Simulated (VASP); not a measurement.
# TaGa3 (I4/mmm) in VASP: single point with r2SCAN

Aim: the single point of TaGa3 with r2SCAN.

All numbers are computed with VASP 6.6.1; they aren't measurements. Logs are shortened: lines on timing, memory, paths and dates and some standing lists are left out, and cuts for length are marked.

### Step 1. The cell of the first run

The structure is tetragonal, space group I4/mmm (No. 139). Conventional cell: a = 3.785 Å, b = 3.785 Å, c = 8.763 Å, α = 90.00°, β = 90.00°, γ = 90.00°. Within 3.5 Å of Ta (site symmetry 4/mmm) lie 12 Ga at 2.68 to 2.90 Å. Within 3.5 Å of Ga (site symmetry 4/mmm) lie 4 Ta at 2.68 Å and 8 Ga at 2.90 Å. Ga (site symmetry -4m2) has 8 Ga at 2.68 to 2.90 Å and 4 Ta at 2.90 Å within 3.5 Å.

### Step 2. Single point, r2SCAN

Input file POSCAR:

```
TaGa3
1.0
    0.0000000000      3.7851590000      0.0000000000
    3.7851590000      0.0000000000      0.0000000000
    1.8925800000      1.8925800000     -4.3816770000
Ta Ga
1 3
Direct
    0.0000000000      0.0000000000      0.0000000000
    0.5000000000      0.5000000000      0.0000000000
    0.2500000000      0.7500000000      0.5000000000
    0.7500000000      0.2500000000      0.5000000000
```

Input file INCAR.step1:

```
SYSTEM = TaGa3
ALGO = Normal ; EDIFF = 1E-5
ENCUT = 550 ; GGA = PE
GGA_COMPAT = .FALSE. ; ISMEAR = -1
LASPH = .TRUE. ; LCHARG = .FALSE.
LREAL = .FALSE. ; LWAVE = .TRUE.
NBANDS = 33 ; NELM = 120
PREC = Accurate ; SIGMA = 0.1
```

Input file INCAR.step2:

```
SYSTEM = TaGa3
ALGO = Normal ; EDIFF = 1E-6
ENCUT = 550 ; GGA_COMPAT = .FALSE.
ISIF = 2 ; ISMEAR = -1
ISTART = 1 ; LASPH = .TRUE.
LCHARG = .TRUE. ; LELF = .TRUE.
LMIXTAU = .TRUE. ; LREAL = .FALSE.
LVHAR = .TRUE. ; LWAVE = .FALSE.
METAGGA = R2SCAN ; NBANDS = 33
NELM = 120 ; PREC = Accurate
SIGMA = 0.1
```

Input file KPOINTS:

```
k-points
0
G
  10 10 10
  0 0 0
```

Potentials or basis: VASP PAW PBE potentials, release 64 (Ta_pv, Ga_d).

Launch:

```console
$ cat potpaw_PBE.64/Ta_pv/POTCAR potpaw_PBE.64/Ga_d/POTCAR > POTCAR
$ cp INCAR.step1 INCAR
$ mpirun -np 1 vasp_std > vasp.out
$ cp INCAR.step2 INCAR
$ mpirun -np 1 vasp_std > vasp.out
```

OUTCAR:

```text
SYSTEM = TaGa3
   EDIFF = 1E-6
   ENCUT = 550
   ISIF = 2
   ISMEAR = -1
   ISTART = 1
   LASPH = .TRUE.
   LREAL = .FALSE.
   METAGGA = R2SCAN
   NELM = 120
   PREC = Accurate

 ion  position               nearest neighbor table
   1  0.000  0.000  0.000-   2 2.68   2 2.68   2 2.68   2 2.68   4 2.90   4 2.90   3 2.90   3 2.90
                             4 2.90   3 2.90   4 2.90   3 2.90
   2  0.500  0.500  0.000-   1 2.68   1 2.68   1 2.68   1 2.68   3 2.90   3 2.90   4 2.90   4 2.90
                             4 2.90   3 2.90   4 2.90   3 2.90
   3  0.250  0.750  0.500-   4 2.68   4 2.68   4 2.68   4 2.68   2 2.90   2 2.90   1 2.90   1 2.90
                             1 2.90   1 2.90   2 2.90   2 2.90
   4  0.750  0.250  0.500-   3 2.68   3 2.68   3 2.68   3 2.68   1 2.90   1 2.90   2 2.90   2 2.90
                             1 2.90   1 2.90   2 2.90   2 2.90

  LATTYP: Found a body centered tetragonal cell.
 ALAT       =     3.7851590000
 C/A-ratio  =     2.3151878164

  Lattice vectors:

 A1 = (  -1.8925800000,   1.8925790000,   4.3816770000)
 A2 = (   1.8925790000,  -1.8925800000,   4.3816770000)
 A3 = (   1.8925800000,   1.8925800000,  -4.3816770000)

Analysis of symmetry for initial positions (statically):
=====================================================================
 Subroutine PRICEL returns:
 Original cell was already a primitive cell.

 Routine SETGRP: Setting up the symmetry group for a
 body centered tetragonal supercell.

 Subroutine GETGRP returns: Found 16 space group operations
 (whereof 16 operations were pure point group operations)
 out of a pool of 16 trial point group operations.

The static configuration has the point symmetry D_4h.

Analysis of symmetry for dynamics (positions and initial velocities):
=====================================================================
 Subroutine PRICEL returns:
 Original cell was already a primitive cell.

 Routine SETGRP: Setting up the symmetry group for a
 body centered tetragonal supercell.

 Subroutine GETGRP returns: Found 16 space group operations
 (whereof 16 operations were pure point group operations)
 out of a pool of 16 trial point group operations.

The dynamic configuration has the point symmetry D_4h.

 Subroutine INISYM returns: Found 16 space group operations
 (whereof 16 operations are pure point group operations),
 and found     1 'primitive' translations

----------------------------------------------------------------------------------------

                                     Primitive cell

  volume of cell :      62.7782

  direct lattice vectors                    reciprocal lattice vectors
     0.000000000  3.785159000  0.000000000     0.000000000  0.264189695  0.114111591
     3.785159000  0.000000000  0.000000000     0.264189695  0.000000000  0.114111591
     1.892580000  1.892580000 -4.381677000     0.000000000  0.000000000 -0.228223121

  length of vectors
     3.785159000  3.785159000  5.134472850     0.287780558  0.287780558  0.228223121

  position of ions in fractional coordinates (direct lattice)
     0.000000000  0.000000000  0.000000000
     0.500000000  0.500000000  0.000000000
     0.250000000  0.750000000  0.500000000
     0.750000000  0.250000000  0.500000000

  ion indices of the primitive-cell ions
   primitive index   ion index
                 1           1
                 2           2
                 3           3
                 4           4

----------------------------------------------------------------------------------------

 KPOINTS: k-points

Automatic generation of k-mesh.
 Grid dimensions read from file:
 generate k-points for:   10   10   10

 Generating k-lattice:

  Cartesian coordinates                     Fractional coordinates (reciprocal lattice)
     0.000000000  0.026418969  0.011411159     0.100000000  0.000000000  0.000000000
     0.026418969  0.000000000  0.011411159     0.000000000  0.100000000  0.000000000
     0.000000000  0.000000000 -0.022822312     0.000000000  0.000000000  0.100000000

  Length of vectors
     0.028778056  0.028778056  0.022822312

  Shift w.r.t. Gamma in fractional coordinates (k-lattice)
     0.000000000  0.000000000  0.000000000

 Subroutine IBZKPT returns following result:
 ===========================================

 Found    102 irreducible k-points:

 Following reciprocal coordinates:
            Coordinates               Weight
  0.000000  0.000000  0.000000      1.000000
  0.100000  0.000000  0.000000      8.000000
  0.200000  0.000000  0.000000      8.000000
  0.300000  0.000000  0.000000      8.000000
  0.400000  0.000000  0.000000      8.000000
  0.500000  0.000000  0.000000      4.000000
[... 16 lines left out ...]
  0.300000  0.300000  0.000000      8.000000
  0.400000  0.300000  0.000000     16.000000
 [... further k-points ...]
   k-points           NKPTS =    102   k-points in BZ     NKDIM =    102   number of bands    NBANDS=     33
   number of dos      NEDOS =    301   number of ions     NIONS =      4
   total plane-waves  NPLWV =  36000
   dimension x,y,z NGX =    30 NGY =   30 NGZ =   40
   dimension x,y,z NGXF=    60 NGYF=   60 NGZF=   80
   ions per type =               1   3
   NGX,Y,Z   is equivalent  to a cutoff of  13.18, 13.18, 12.95 a.u.
   NGXF,Y,Z  is equivalent  to a cutoff of  26.35, 26.35, 25.90 a.u.
 SYSTEM =  TaGa3
   PREC   = accura    normal or accurate (medium, high low for compatibility)
   ISTART =      1    job   : 0-new  1-cont  2-samecut
   ICHARG =      0    charge: 1-file 2-atom 10-const
   ISPIN  =      1    spin polarized calculation?
   LNONCOLLINEAR =      F non collinear calculations
   LSORBIT =      F    spin-orbit coupling
   LASPH  =      T    aspherical Exc in radial PAW
   ENCUT  =  550.0 eV  40.42 Ry    6.36 a.u.   7.24  7.24  9.82*2*pi/ulx,y,z
   NELM   =    120;   NELMIN=  2; NELMDL=  0     # of ELM steps
   EDIFF  = 0.1E-05   stopping-criterion for ELM
   LREAL  =      F    real-space projection
   EDIFFG = 0.1E-04   stopping-criterion for IOM
   NSW    =      0    number of steps for IOM
   IBRION =     -1    ionic relax: 0-MD 1-quasi-New 2-CG
   NFREE  =      0    steps in history (QN), initial steepest desc. (CG)
   ISIF   =      2    stress and relaxation
   ISYM   =      2    0-nonsym 1-usesym 2-fastsym
   POTIM  = 0.5000    time-step for ionic-motion
   TEBEG  =    0.0;   TEEND  =   0.0 temperature during run
   PSTRESS=    0.0 pullay stress
   NELECT =      50.0000    total number of electrons
   NUPDOWN=      -1.0000    fix difference up-down
   EMIN   =  10.00;   EMAX   =-10.00  energy-range for DOS
   EFERMI =   0.00;   METHOD = LEGACY
   ISMEAR =    -1;   SIGMA  =   0.10  broadening in eV -4-tet -1-fermi 0-gaus
   EFERMI_NEDOS =   21; number of points for ismear=-14 and -15
   IALGO  =     38    algorithm
   IMIX   =      4    mixing-type and parameters
     AMIX     =   0.40;   BMIX     =  1.00
     AMIX_MAG =   1.60;   BMIX_MAG =  1.00
  volume/ion in A,a.u.               =      15.69       105.91
  Fermi-wavevector in a.u.,A,eV,Ry     =   1.517500  2.867659 31.331571  2.302805
  Thomas-Fermi vector in A             =   2.626747
   LORBIT       =      0    0 simple, 1 ext, 2 COOP (PROOUT), +10 PAW based schemes
   METAGGA = R2SCAN    functional components
   LHFCALC =     F    Hartree Fock is set to
   AEXX    =    0.0000 exact exchange contribution
   IVDW    =     0    specifies the selected vdW correction
   LEPSILON=     F    determine dielectric tensor
   LRPA    =     F    only Hartree local field effects (RPA)
 non-spin polarized calculation
  energy-cutoff  :      550.00
  volume of cell :       62.78
 maximum number of plane-waves:      1864
 NGX is ok and might be reduce to    30
   NGX = 15   NGY = 15   NGZ = 19

 number of electron      49.9999983 magnetization

 Free energy of the ion-electron system (eV)
  ---------------------------------------------------
  ext. energy  EPLUGINS =         0.00000000
  ---------------------------------------------------
  free energy    TOTEN  =       -83.72023141 eV

  energy without entropy =      -83.69509213  energy(sigma->0) =      -83.70766177

 E-fermi :   7.6870     XC(G=0): -13.6360

 val. band max:        7.6575555349   @ k =  -0.1000   0.0000   0.4000
 cond. band min:       7.7283662878   @ k =  -0.1000  -0.1000   0.3000
 fundamental gap:      0.0708107528
 Fermi energy:         7.6869915558

 k-point     1 :       0.0000    0.0000    0.0000
  band No.  band energies     occupation
      1     -28.5186      2.00000
      2     -28.5186      2.00000
      3     -28.3534      2.00000
      4      -8.5876      2.00000
      5      -8.4723      2.00000
      6      -8.4431      2.00000
[... 25 lines left out ...]
     32      12.1309      0.00000
     33      13.3455      0.00000

 k-point     2 :       0.1000    0.0000    0.0000
  band No.  band energies     occupation
      1     -28.5246      2.00000
      2     -28.5183      2.00000
      3     -28.3531      2.00000
      4      -8.5715      2.00000
      5      -8.4660      2.00000
      6      -8.4279      2.00000
[... 25 lines left out ...]
     32      12.9582      0.00000
     33      14.1311      0.00000

 k-point     3 :       0.2000    0.0000    0.0000
  band No.  band energies     occupation
      1     -28.5403      2.00000
      2     -28.5176      2.00000
      3     -28.3523      2.00000
      4      -8.5244      2.00000
      5      -8.4514      2.00000
      6      -8.3884      2.00000
[... 25 lines left out ...]
     32      13.5098      0.00000
     33      15.0694      0.00000

 k-point     4 :       0.3000    0.0000    0.0000
  band No.  band energies     occupation
      1     -28.5597      2.00000
      2     -28.5167      2.00000
      3     -28.3513      2.00000
      4      -8.4520      2.00000
      5      -8.4378      2.00000
      6      -8.3871      2.00000
[... 673 lines left out ...]
     32      13.2848      0.00000
     33      15.4503      0.00000

 k-point    23 :       0.3000    0.3000    0.0000
  band No.  band energies     occupation
      1     -28.5561      2.00000
      2     -28.5531      2.00000
      3     -28.3485      2.00000
      4      -8.4577      2.00000
      5      -8.4451      2.00000
      6      -8.3876      2.00000
[... 25 lines left out ...]
     32      14.5076      0.00000
     33      15.1747      0.00000

 k-point    24 :       0.4000    0.3000    0.0000
  band No.  band energies     occupation
      1     -28.5690      2.00000
      2     -28.5526      2.00000
      3     -28.3470      2.00000
      4      -8.4435      2.00000
      5      -8.4153      2.00000
      6      -8.4035      2.00000
[... 25 lines left out ...]
     32      14.2668      0.00000
     33      15.7540      0.00000

 [... further k-points ...]

------------------------ aborting loop because EDIFF is reached ----------------------------------------

  FORCE on cell =-STRESS in cart. coord.  units (eV):
  Direction    XX          YY          ZZ          XY          YZ          ZX
  --------------------------------------------------------------------------------------
  -------------------------------------------------------------------------------------
  Total       -0.0165473     -0.0165473     -1.0226604     -0.0000000      0.0000001      0.0000001
  in kB       -0.4223074     -0.4223074    -26.0995735     -0.0000000      0.0000030      0.0000030
  external PRESSURE =      -8.9813961 kB  Pullay stress =       0.0000000 kB

 VOLUME and BASIS-vectors are now :
 -----------------------------------------------------------------------------
  energy-cutoff  :      550.00
  volume of cell :       62.78
      direct lattice vectors                 reciprocal lattice vectors
     0.000000000  3.785159000  0.000000000     0.000000000  0.264189695  0.114111591
     3.785159000  0.000000000  0.000000000     0.264189695  0.000000000  0.114111591
     1.892580000  1.892580000 -4.381677000     0.000000000  0.000000000 -0.228223121

 POSITION                                       TOTAL-FORCE (eV/Angst)
 -----------------------------------------------------------------------------------
      0.00000      0.00000      0.00000         0.000000      0.000000     -0.000000
      1.89258      1.89258      0.00000         0.000000      0.000000     -0.000000
      3.78516      1.89258     -2.19084         0.000000     -0.000000     -0.000000
      1.89258      3.78516     -2.19084        -0.000000      0.000000      0.000000
 -----------------------------------------------------------------------------------
    total drift:                                0.000000     -0.000000      0.000000

  FREE ENERGIE OF THE ION-ELECTRON SYSTEM (eV)
  ---------------------------------------------------
  free  energy   TOTEN  =       -83.7202314126 eV

  energy  without entropy=      -83.6950921318  energy(sigma->0) =      -83.70766177
```

Run time: 21 min. Hardware: 1 thread of Intel Xeon 8259CL, shared host; peak memory 0.33 GiB.

What came out:

```
Free energy            : -83.7202 eV
Pressure               : -0.9 GPa
Band gap on the k mesh : zero (bands 25 and 26 overlap by 0.63 eV)
```

Caveat: the PAW data sets were made with another functional, which shifts forces and pressure a little; spin-orbit coupling is left out, which moves the levels of the heavy elements.
